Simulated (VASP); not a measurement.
# BAs: molecular dynamics stopped by a distance against stops when the distance exceeds

BAs, F-43m (no. 216), 8 atoms in the cell. PBE, molecular dynamics; PAW potentials As, B (PBE set).

| Stops when the distance exceeds (Å) | Largest distance met (Å) | Steps run | Mean temperature (K) | Time (s) |
|---|---|---|---|---|
| 2.193 | 2.199 | 66 | 495 | 295 |
| 3.31 | 2.230 | 80 | 516 | 324 |

Limits: row 1: 66 fs of 8 atoms are too short for converged averages; the cell is only 4.8 Å across, so each atom moves in step with near copies of itself; row 2: 80 fs of 8 atoms are too short for converged averages.

## Input of the first row

INCAR:
```
SYSTEM = BAs
GGA = PE ; PREC = Normal
ENCUT = 320 ; EDIFF = 1E-5
NELMIN = 4 ; NELM = 60
ALGO = Normal ; LREAL = Auto
LASPH = .TRUE. ; ISMEAR = 0
SIGMA = 0.05 ; ISYM = 0
LWAVE = .FALSE. ; LCHARG = .FALSE.
IBRION = 0 ; NSW = 80
POTIM = 1.0 ; TEBEG = 600
TEEND = 600 ; ISIF = 2
MDALGO = 1 ; ANDERSEN_PROB = 0.05
RANDOM_SEED = 428448 0 0 ; VALUE_MAX = 2.193
VALUE_MIN = 1.034 ; KPAR = 2
```

KPOINTS:
```
k-points
0
Monkhorst-Pack
  2 2 2
```

ICONST:
```
R 1 8 7
```

POSCAR:
```
BAs
1.0
    4.7770000000      0.0000000000      0.0000000000
    0.0000000000      4.7770000000      0.0000000000
    0.0000000000      0.0000000000      4.7770000000
As B
4 4
Direct
    0.2500000000      0.2500000000      0.2500000000
    0.2500000000      0.7500000000      0.7500000000
    0.7500000000      0.2500000000      0.7500000000
    0.7500000000      0.7500000000      0.2500000000
    0.0000000000      0.0000000000      0.0000000000
    0.0000000000      0.5000000000      0.5000000000
    0.5000000000      0.0000000000      0.5000000000
    0.5000000000      0.5000000000      0.0000000000
```

Commands:
```
cat potpaw_PBE.64/As/POTCAR potpaw_PBE.64/B/POTCAR > POTCAR
mpirun -np 2 vasp_std > vasp.out
```

Changes of the last row against the first:
```
- VALUE_MAX = 2.193
+ VALUE_MAX = 3.31
```

VASP 6.6.1 took 295 s on 2 cores (Intel Xeon Platinum 8259CL @ 2.50GHz (Skylake/Cascade Lake)), a shared host.
